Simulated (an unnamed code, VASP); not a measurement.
# AlP: VASP beside the unnamed code

One calculation is typed for both programs; each brings its own data sets. How far apart do they land? The cell is taken from a series of runs on this material, whose earlier steps may have relaxed, scaled, displaced or heated it; both programs get it as it stands.

Main program and level: unnamed code; plane waves, with VASP 6.6.1 beside it; PBEsol, LDA and PBE.

## (1) Starting point

The structure is cubic, space group F-43m (No. 216). Conventional cell: a = 5.463 Å, b = 5.463 Å, c = 5.463 Å, α = 90.00°, β = 90.00°, γ = 90.00°. Nearest to Al lie 4 P at 2.37 Å. Nearest to P lie 4 Al at 2.37 Å. Farther neighbours are not listed.

As a file:

```cif
data_structure
_symmetry_space_group_name_H-M 'F-43m'
_symmetry_Int_Tables_number 216
_cell_length_a 5.4635
_cell_length_b 5.4635
_cell_length_c 5.4635
_cell_angle_alpha 90.000
_cell_angle_beta 90.000
_cell_angle_gamma 90.000
_cell_volume 163.08
loop_
_atom_site_label
_atom_site_type_symbol
_atom_site_symmetry_multiplicity
_atom_site_Wyckoff_symbol
_atom_site_fract_x
_atom_site_fract_y
_atom_site_fract_z
_atom_site_occupancy
Al1 Al 4 a 0.00000 0.00000 0.00000 1
P1 P 4 d 0.25000 0.25000 0.75000 1
```

## (2) VASP: relaxation of cell and atoms, PBEsol

The relaxed volume is the usual yardstick between codes: in a stiff, nearly cubic crystal its relative difference is about their pressure difference at one cell divided by the bulk modulus.

Lines of VASP's logs that name or quote its potential files are left out.

Contents of INCAR:

```
SYSTEM = AlP
PREC = Accurate
ENCUT = 500
EDIFF = 1E-07
NELM = 120
ISMEAR = 0
SIGMA = 0.01
LREAL = .FALSE.
ALGO = Normal
GGA = PS
NBANDS = 10
LORBIT = 11
LWAVE = .FALSE.
LCHARG = .FALSE.
ISIF = 3
IBRION = 2
NSW = 80
EDIFFG = -0.005
LASPH = .TRUE.
GGA_COMPAT = .FALSE.
NELMIN = 4
EFERMI = MIDGAP
KPAR = 2
```

Contents of POSCAR:

```
AlP
1.0
    0.0000000000      2.7317500000      2.7317500000
    2.7317500000      0.0000000000      2.7317500000
    2.7317500000      2.7317500000      0.0000000000
Al P
1 1
Direct
    0.0000000000      0.0000000000      0.0000000000
    0.2500000000      0.2500000000      0.2500000000
```

Contents of KPOINTS:

```
Automatic mesh
0
Gamma
7 7 7
0 0 0
```

Potentials, in the order of the species: Al and P (PBE family, release 64).

Started as:

```bash
mpirun -np 2 vasp_std
```

Numbers of over 12 decimals in the logs are rounded to 6 here.

The program printed:

```text
[banner, memory and clock lines left out]
running    2 mpi-ranks, on    1 nodes
 distrk:  each k-point on    1 cores,    2 groups
 distr:  one band on    1 cores,    1 groups

 POSCAR found type information on POSCAR AlP
 POSCAR found :  2 types and       2 ions
|                                                                             |
|               ----> ADVICE to this user running VASP <----                  |
|                                                                             |
|     You enforced a specific xc type in the INCAR file but a different       |
|     [... a line on the potential file left out ...]
|     I HOPE YOU KNOW WHAT YOU ARE DOING!                                     |
|                                                                             |

 LDA part: xc-table for (Slater+PW92), standard interpolation
 POSCAR, INCAR and KPOINTS ok, starting setup
 FFT: planning ... GRIDC
 FFT: planning ... GRID_SOFT
 FFT: planning ... GRID
 WAVECAR not read
 entering main loop
       N       E                     dE             d eps       ncg     rms          rms(c)
DAV:   1     0.986356073770E+01    0.98636E+01   -0.30320E+03   416   0.595E+02
DAV:   2    -0.105832131218E+02   -0.20447E+02   -0.19634E+02   538   0.884E+01
DAV:   3    -0.113545754950E+02   -0.77136E+00   -0.76993E+00   476   0.175E+01
DAV:   4    -0.113611993262E+02   -0.66238E-02   -0.66235E-02   506   0.198E+00
DAV:   5    -0.113612981540E+02   -0.98828E-04   -0.98828E-04   480   0.214E-01    0.437E+00
DAV:   6    -0.110495459194E+02    0.31175E+00   -0.60658E-01   450   0.308E+00    0.270E+00
DAV:   7    -0.109954550863E+02    0.54091E-01   -0.21239E-01   486   0.197E+00    0.128E+00
DAV:   8    -0.109929266821E+02    0.25284E-02   -0.14224E-02   454   0.607E-01    0.170E-01
DAV:   9    -0.109928357013E+02    0.90981E-04   -0.76397E-04   436   0.156E-01    0.663E-02
DAV:  10    -0.109928886729E+02   -0.52972E-04   -0.77188E-05   446   0.504E-02    0.970E-03
DAV:  11    -0.109928915745E+02   -0.29016E-05   -0.71715E-06   516   0.149E-02    0.895E-03
DAV:  12    -0.109928919141E+02   -0.33969E-06   -0.10001E-06   438   0.523E-03    0.264E-03
DAV:  13    -0.109928919007E+02    0.13416E-07   -0.31401E-08   236   0.114E-03
   1 F= -.10992892E+02 E0= -.10992892E+02  d E =-.109929E+02
 curvature:   0.00 expect dE= 0.000E+00 dE for cont linesearch  0.000E+00
 trial: gam= 0.00000 g(F)=  0.139E-49 g(S)=  0.675E-03 ort = 0.000E+00 (trialstep = 0.100E+01)
 search vector abs. value=  0.675E-03
 bond charge predicted
       N       E                     dE             d eps       ncg     rms          rms(c)
DAV:   1    -0.109936296002E+02   -0.73769E-03   -0.14446E-02   422   0.593E-01    0.133E-01
DAV:   2    -0.109931311597E+02    0.49844E-03   -0.11696E-03   426   0.159E-01    0.738E-02
DAV:   3    -0.109930320606E+02    0.99099E-04   -0.37004E-04   458   0.855E-02    0.208E-02
DAV:   4    -0.109930246856E+02    0.73750E-05   -0.10814E-05   430   0.192E-02    0.173E-02
DAV:   5    -0.109930206108E+02    0.40748E-05   -0.29905E-06   450   0.833E-03    0.727E-03
DAV:   6    -0.109930203090E+02    0.30186E-06   -0.13490E-07   268   0.238E-03    0.233E-03
DAV:   7    -0.109930202288E+02    0.80221E-07   -0.31503E-08   206   0.111E-03
   2 F= -.10993020E+02 E0= -.10993020E+02  d E =-.128328E-03
 trial-energy change:   -0.000128  1 .order   -0.000134   -0.000675    0.000408
 step:   0.6164(harm=  0.6233)  dis= 0.00000  next Energy=   -10.993099 (dE=-0.207E-03)
 bond charge predicted
       N       E                     dE             d eps       ncg     rms          rms(c)
DAV:   1    -0.109931860634E+02   -0.16575E-03   -0.21265E-03   422   0.228E-01    0.509E-02
DAV:   2    -0.109931130319E+02    0.73032E-04   -0.17076E-04   426   0.609E-02    0.284E-02
DAV:   3    -0.109930994964E+02    0.13536E-04   -0.54570E-05   458   0.328E-02    0.815E-03
DAV:   4    -0.109930990907E+02    0.40564E-06   -0.15828E-06   426   0.736E-03    0.678E-03
DAV:   5    -0.109930992181E+02   -0.12740E-06   -0.44036E-07   430   0.319E-03    0.279E-03
DAV:   6    -0.109930993192E+02   -0.10107E-06   -0.20165E-08   200   0.926E-04    0.886E-04
DAV:   7    -0.109930993517E+02   -0.32546E-07   -0.50677E-09   200   0.464E-04
   3 F= -.10993099E+02 E0= -.10993099E+02  d E =-.207451E-03
 curvature:  -0.31 expect dE=-0.162E-07 dE for cont linesearch -0.162E-07
 trial: gam=-0.00869 g(F)=  0.546E-50 g(S)=  0.518E-07 ort = 0.592E-05 (trialstep = 0.923E+00)
 search vector abs. value=  0.104E-09
 reached required accuracy - stopping structural energy minimisation
```

OUTCAR, selected parts (step 2):

```text
ion  position               nearest neighbor table
   1  0.000  0.000  0.000-   2 2.37   2 2.37   2 2.37   2 2.37
   2  0.250  0.250  0.250-   1 2.37   1 2.37   1 2.37   1 2.37

  LATTYP: Found a face centered cubic cell.
 ALAT       =     5.4635000000

 Subroutine GETGRP returns: Found 24 space group operations
 (whereof 24 operations were pure point group operations)

The static configuration has the point symmetry T_d .

 Found     20 irreducible k-points:

   k-points           NKPTS =     20   k-points in BZ     NKDIM =     20   number of bands    NBANDS=     10

   dimension x,y,z NGX =    28 NGY =   28 NGZ =   28
   dimension x,y,z NGXF=    56 NGYF=   56 NGZF=   56

   ENCUT  =  500.0 eV  36.75 Ry    6.06 a.u.   7.04  7.04  7.04*2*pi/ulx,y,z

   NELECT =       8.0000    total number of electrons

 k-points in reciprocal lattice and weights: Automatic mesh
   0.00000000  0.00000000  0.00000000       0.003
   0.14285714  0.00000000  0.00000000       0.023
   0.28571429  0.00000000  0.00000000       0.023
   0.42857143  0.00000000  0.00000000       0.023
   0.14285714  0.14285714  0.00000000       0.017
   0.28571429  0.14285714  0.00000000       0.070
   0.42857143  0.14285714  0.00000000       0.070
  -0.42857143  0.14285714  0.00000000       0.070
  -0.28571429  0.14285714  0.00000000       0.070
[...]
-0.42857143  0.42857143  0.14285714       0.070
  -0.28571429  0.42857143  0.14285714       0.070

 average (electrostatic) potential at core
       1 -74.8417       2 -82.5759

 E-fermi :   5.2701

 k-point     1 :       0.0000    0.0000    0.0000
  band No.  band energies     occupation
      1      -7.0123      2.00000
      2       4.4798      2.00000
      3       4.4798      2.00000
      4       4.4798      2.00000
      5       7.6304      0.00000
      6       8.9824      0.00000
      7       8.9824      0.00000
      8       8.9824      0.00000
      9      13.2741      0.00000
    ...

 k-point     2 :       0.1429    0.0000    0.0000
  band No.  band energies     occupation
      1      -6.7881      2.00000
      2       2.9643      2.00000
      3       4.2918      2.00000
      4       4.2918      2.00000
      5       8.0546      0.00000
      6       9.3321      0.00000
      7       9.3321      0.00000
      8       9.7021      0.00000
      9      12.6845      0.00000
    ...

 k-point     3 :       0.2857    0.0000    0.0000
  band No.  band energies     occupation
      1      -6.1732      2.00000
      2       0.7592      2.00000
      3       3.9568      2.00000
      4       3.9568      2.00000
      5       7.5753      0.00000
      6       9.5421      0.00000
      7       9.5421      0.00000
      8      11.7656      0.00000
      9      13.0047      0.00000
    ...

  Total        0.0008464      0.0008464      0.0008464      0.0000000     -0.0000000     -0.0000000
  in kB        0.0331182      0.0331182      0.0331182      0.0000000     -0.0000000     -0.0000000
  external PRESSURE =       0.0331182 kB  Pullay stress =       0.0000000 kB

  energy-cutoff  :      500.00
  volume of cell :       40.95
      direct lattice vectors                 reciprocal lattice vectors
    -0.000000000  2.735673603  2.735673603    -0.182770342  0.182770342  0.182770342
     2.735673603  0.000000000  2.735673603     0.182770342 -0.182770342  0.182770342
     2.735673603  2.735673603  0.000000000     0.182770342  0.182770342 -0.182770342

 POSITION                                       TOTAL-FORCE (eV/Angst)
 -----------------------------------------------------------------------------------
      0.00000      0.00000      0.00000        -0.000000      0.000000     -0.000000
      1.36784      1.36784      1.36784         0.000000     -0.000000      0.000000
 -----------------------------------------------------------------------------------
    total drift:                                0.000000      0.000000      0.000000

  FREE ENERGIE OF THE ION-ELECTRON SYSTEM (eV)
  ---------------------------------------------------
  free  energy   TOTEN  =       -10.9930993517 eV

  energy  without entropy=      -10.9930993517  energy(sigma->0) =      -10.99309935

 reached required accuracy - stopping structural energy minimisation

 total charge
# of ion       s       p       d       tot
------------------------------------------
    1        0.394   0.383   0.000   0.777
    2        1.008   1.581   0.000   2.589
--------------------------------------------------
tot          1.402   1.964   0.000   3.366

[... 3 further parts left out ...]
```

CONTCAR:

```
AlP
   1.00000000000000
    -0.0000000000000000    2.7356736028511839    2.7356736028511839
     2.7356736028511839    0.0000000000000000    2.7356736028511839
     2.7356736028511839    2.7356736028511839    0.0000000000000000
  Al              P
     1     1
Direct
     0.0000000000000000    0.0000000000000000    0.0000000000000000
     0.2500000000000000    0.2500000000000000    0.2500000000000000
```

The run keeps the 24 symmetry operations of its start, so it cannot find a distortion of lower symmetry.

## (3) the unnamed code: relaxation of cell and atoms, PBEsol

The unnamed code runs on its PAW soft_1 files.

The same cell, functional and mesh now go to the unnamed code, which takes its cutoff from its data sets.

Contents of input.yaml:

```yaml
crystal:
  lattice:
    - [0.0, 2.73175, 2.73175]
    - [2.73175, 0.0, 2.73175]
    - [2.73175, 2.73175, 0.0]
  atoms:
    - { symbol: Al, position: [0.0, 0.0, 0.0] }
    - { symbol: P, position: [0.25, 0.25, 0.25] }
kpoints:
  mp_grid: { grid: [7, 7, 7] }
scf:
  occupations: { method: fixed }
hamiltonian:
  xc: pbesol
  pseudopotentials: { kind: paw, paw: { folder: soft_1 }, xc_functional: pbe }
output:
  forces: true
  stress: true
relax:
  f_tol: 0.02
  max_steps: 40
  cell: {}
```

Started as:

```bash
dft run input.yaml --threads 4 --pin off --max-ram 8192MiB --backend cpu --events-out ev --progress --plain --runs-dir out
```

The program printed:

```text
Engine: dft, x86_64-unknown-linux-gnu
Pseudopotentials: kind: paw
Pseudopotential: Al, paw, valence charge 3, recommended cutoff 420 eV (normal), soft_1/Al.paw
Pseudopotential: P, paw, valence charge 5, recommended cutoff 420 eV (normal), soft_1/P.paw
Functional definition: PBEsol
  exchange = pbesol_x
  correlation = pbesol_c
Crystal: 2 atoms, lattice volume = 40.771 Å³
Basis set: ecut = 420 eV, 821 PW (Γ), exchange–correlation on 54×54×54 points (8 copies of the dense FFT grid, shifted against one another)
Bands: 8, of which v1, the nominal top of the filled ones, is band 4 counted from 1 (3 counted from 0)
Symmetry: 24 space group operations
Space group: F-43m (ITA 216), of the structure as read, at distance tolerance 3.4e-5 Å
k-points: 20 of 343 (time reversal used)
Non-local potential: Al, projectors of the file, l = 0: 2, l = 1: 2, l = 2: 1
Non-local potential: P, projectors of the file, l = 0: 2, l = 1: 2, l = 2: 1
PAW form: soft (Blöchl's): semilocal exchange-correlation on the pseudo side does not see the compensation charge
PAW frozen core: Al, regenerated for the run's functional, and the local potential with it (the file was generated under x = pbe(κ = 0.804, μ = 0.219515), c = pbe(β = 0.066725))
PAW frozen core: P, regenerated for the run's functional, and the local potential with it (the file was generated under x = pbe(κ = 0.804, μ = 0.219515), c = pbe(β = 0.066725))
PAW one-centre angular grid: Al, 110 points (default); XC on 64 Gauss nodes
PAW one-centre angular grid: P, 110 points (default); XC on 64 Gauss nodes
Initial density: superposition of atomic densities (chi_scale 0.1, normalization cell, long waves kept (reshape's long-wave potential 0.00 eV rms))
Initial wavefunctions: pseudopotential atomic-orbital guess
Functional: x = pbesol(κ = 0.804, μ = 0.123457), c = pbesol(β = 0.046)
SCF iter   1: F=—  HF=-1266.044130 eV  |F-HF|=—  |Δ(HF+E_count)|=         —  Δρ=4.37e-2  dr2=9.83e-1  ethr=3.10e-3  ⟨swp⟩=5.3  Hψ=1190  notcnv=0  defer=35
preconditioner: auto → none  [insulator: Δε(μ)=2.186 eV  Ē_g=10.166 eV  n_scr=8 (ndim 8)  ℏωp=16.4 eV  f_vac=0.000  ε∞_Penn≈3.6]
SCF iter   2: F=—  HF=-1265.759721 eV  |F-HF|=—  |Δ(HF+E_count)|=   2.84e-1  Δρ=1.82e-2  dr2=9.24e-2  ethr=3.10e-3  ⟨swp⟩=3.1  Hψ=455  notcnv=0  defer=34
SCF iter   3: F=—  HF=-1265.736106 eV  |F-HF|=—  |Δ(HF+E_count)|=   2.36e-2  Δρ=5.87e-3  dr2=1.11e-2  ethr=1.16e-3  ⟨swp⟩=1.6  Hψ=177  notcnv=0  defer=34
SCF iter   4: F=—  HF=-1265.733459 eV  |F-HF|=—  |Δ(HF+E_count)|=   2.65e-3  Δρ=4.51e-4  dr2=7.73e-5  ethr=1.39e-4  ⟨swp⟩=3.0  Hψ=251  notcnv=0  defer=35
SCF iter   5: F=—  HF=-1265.733468 eV  |F-HF|=—  |Δ(HF+E_count)|=   8.31e-6  Δρ=4.14e-5  dr2=7.02e-7  ethr=9.66e-7  ⟨swp⟩=2.5  Hψ=261  notcnv=0  defer=36
SCF iter   6: F=-1265.733468 eV  HF=-1265.733468 eV  |F-HF|=4.53e-9  |Δ(HF+E_count)|=   1.04e-7  Δρ=1.45e-5  dr2=4.67e-8  ethr=1.25e-9  ⟨swp⟩=5.7  Hψ=562  notcnv=0
SCF 1 converged in 6 iterations: F = -1265.733468 eV  dr2 = 4.67e-8
  greatest PAW one-centre occupation: 0.771 electrons in one spin orbital (limit 2), on the P atom at site 1 (counted from 0), in its partial waves of l = 0
relax step   1: F+E_penalty+E_count = -1265.73346787 eV  Δ(F+E_penalty+E_count) = +0.000e0 eV  max|allowed force component| = 1.527e-16 eV/Å  Δτ_max = 0.0000 Å  P = +0.338 GPa  Ω = 40.771 Å³  (6 SCF iters, dr2 threshold 1.00e-7 eV, accepted)
[...]
relax step   2: F+E_penalty+E_count = -1265.73361297 eV  Δ(F+E_penalty+E_count) = -1.451e-4 eV  max|allowed force component| = 7.633e-17 eV/Å  Δτ_max = 0.0000 Å  P = +0.085 GPa  Ω = 40.888 Å³  energy of the carried Pulay correction = -9.075e-6 eV  (3 SCF iters, dr2 threshold 2.00e-7 eV, accepted)
[...]
relax step   3: F+E_penalty+E_count = -1265.73362032 eV  Δ(F+E_penalty+E_count) = -7.353e-6 eV  max|allowed force component| = 4.395e-17 eV/Å  Δτ_max = 0.0000 Å  P = -0.000 GPa  Ω = 40.928 Å³  energy of the carried Pulay correction = -1.213e-5 eV  (4 SCF iters, dr2 threshold 1.80e-8 eV, accepted)
[...]
relax step   4: F+E_penalty+E_count = -1265.73363413 eV  Δ(F+E_penalty+E_count) = -1.381e-5 eV  max|allowed force component| = 5.782e-17 eV/Å  Δτ_max = 0.0000 Å  P = +0.001 GPa  Ω = 40.928 Å³  stress off target by 5.46e-4 GPa  SCF on the basis re-selected at this cell (its energy is not comparable with the rows above)  (4 SCF iters)
basis re-selected at this cell: Δ(F+E_penalty+E_count) = -1.381e-5 eV, ΔP = +0.001 GPa vs the last step (what re-selecting the basis moved, of the pressure what is left beyond the Pulay correction that the steps carried, after the strain that the cell walked since its last selection, with what the two solves' SCF thresholds leave and, on support functions, any second-order correction that the steps lacked; it is no m [...]
SCF converged after 4 iterations
Free energy (F): -1265.733634 eV
Harris-Foulkes:  -1265.733634 eV  (|F-HF|=4.55e-13)
Internal energy: -1265.733634 eV  (E = F + TS)
E sigma→0 (E₀):  -1265.733634 eV
Fermi energy:    4.926613 eV
--- Per-component energies (eV) ---
  E_band       = 3.828899
  E_kinetic    = 91.735155
  E_local      = -78.558800  (includes V_loc(G=0)·N_el)
  E_nonlocal   = 42.780060
  E_hartree    = 24.804246
  E_xc         = -109.661721
  E_vxc        = -90.520182  (∫ρ·V_xc dr)
  E_paw        = -1000.071138  (= ΣΔE_a)
  E_vpaw       = -11.215827  (= ΣTr[D̂ρ^β])
  E_aug_tail   = -0.000002  (compensation charges beyond the density's cutoff)
  E_ewald      = -236.826671
  E_core_change = 0.065235  (= ΣΔE_core)
  E_smearing   = -0.000000  (= −TS)
  E_closure    = 0.000000  (closes the sum)
  Σ components = -1265.733634   (vs F -1265.733634, Δ=0.00e0)
--- Forces (eV/Å), atoms counted from 1 ---
  atom   1  Al    -0.00000000    -0.00000000    -0.00000000
  atom   2  P     -0.00000000     0.00000000     0.00000000
  max |Σ_I F_I| component: 6.01e-17 eV/Å
--- Stress (GPa, compression-positive) ---
        0.000546       0.000000       0.000000
        0.000000       0.000546       0.000000
       -0.000000       0.000000       0.000546
  P = ⅓ Tr σ = 0.0005 GPa (0.005 kbar)
--- Relaxed structure (3 steps of the walk, 3 accepted, 1 SCFs on fresh bases) ---
  F+E_penalty+E_count = -1265.73363413 eV   max|allowed force component| = 5.782e-17 eV/Å   (the final SCF, on the basis selected at the relaxed cell)
  cell:  # Å, volume = 40.9281 Å³
    - [0, 2.735250, 2.735250]
    - [2.735250, 0, 2.735250]
    - [2.735250, 2.735250, 0]
  atoms:
    - { symbol: Al, position: [0, 0, 0] }
    - { symbol: P, position: [0.25, 0.25, 0.25] }
```

It took 2.6 s on 4 threads of AMD EPYC (Zen 3), shared host; peak memory 0.31 GiB.

In the SCF lines HF is the Harris–Foulkes energy and dr2 the Hartree energy of the density residual, in eV; the loop may stop once dr2 is under the threshold and the program's other checks hold. Hψ counts applications of the Hamiltonian.

## (4) Side by side

Known differences besides the potentials themselves: fixed occupations in the unnamed code, narrow Gaussian smearing in VASP; the cutoff is 420 eV in the unnamed code and 500 eV in VASP; the unnamed code makes its cores anew for this functional, VASP keeps those of its PBE data sets; the unnamed code adds a Pulay correction to the stress that steers its cell, VASP none. Total energies have different zeros and are not compared.

Compared:

```tsv
quantity	unnamed code	VASP	difference
volume (Å³)	40.93	40.95	-0.05 %
edge a after relaxation, in the typed setting (Å)	3.868	3.869	-0.02 %
```

## (5) the unnamed code: dielectric response, LDA

The response to a field tests empty states and converges slowly with the mesh.

The cell is taken from a series of runs on this material, whose earlier steps may have relaxed, scaled, displaced or heated it; both programs get it as it stands.

input.yaml, the sections that differ from step 3:

```yaml
hamiltonian:
  xc: lda
  pseudopotentials: { kind: paw, paw: { folder: soft_1 }, xc_functional: pbe }
dielectric: {}
# crystal, kpoints, scf: as in step 3
# output: removed
# relax: removed
```

The program printed:

```text
[...]
Crystal: 2 atoms, lattice volume = 40.771 Å³
Basis set: ecut = 420 eV, 821 PW (Γ), exchange–correlation on 54×54×54 points (8 copies of the dense FFT grid, shifted against one another)
Bands: 8, of which v1, the nominal top of the filled ones, is band 4 counted from 1 (3 counted from 0)
Symmetry: 24 space group operations
k-points: 64 of 343 (irreducible under 4 space group operations, time reversal used)
[...]
site 0:
         2.22767   -0.00000   -0.00000
        -0.00000    2.22767    0.00000
        -0.00000    0.00000    2.22767
    site 1:
        -2.22767    0.00000    0.00000
         0.00000   -2.22767   -0.00000
         0.00000   -0.00000   -2.22767
  Z* charge neutrality: 6.552e-4 e pre-enforcement
  solved inside a basis spanned on kpoints, on 8×8×8 k-points, its susceptibility summed on 12×12×12: ε∞ is read to err by 2.4e-2, Z* by 7.8e-3 e (field_mesh: kpoints solves on kpoints); Z* is corrected for what the basis lacks
[key lines of the parts left out:]
SCF converged after 8 iterations
Free energy (F): -1240.035069 eV
Fermi energy:    4.836971 eV
```

It took 15 s on 4 threads of AMD EPYC (Zen 3), shared host; peak memory 0.37 GiB.

[end of part 1 of 2]

[Lines on the potential files, build, host, timing and source positions are cut from VASP's logs without a mark.]

[Logs are printed without paths, hosts, clocks, repeated set-up lines and the standing remarks that a program may print on its own settings, such as how far it seeks lower states.]

[Hosts, paths, dates, database ids (printed as entryN), source tags and the programs' standing remarks are cut or masked in the printed files.]

[VASP runs that did not converge can be left out without a line of their own.]
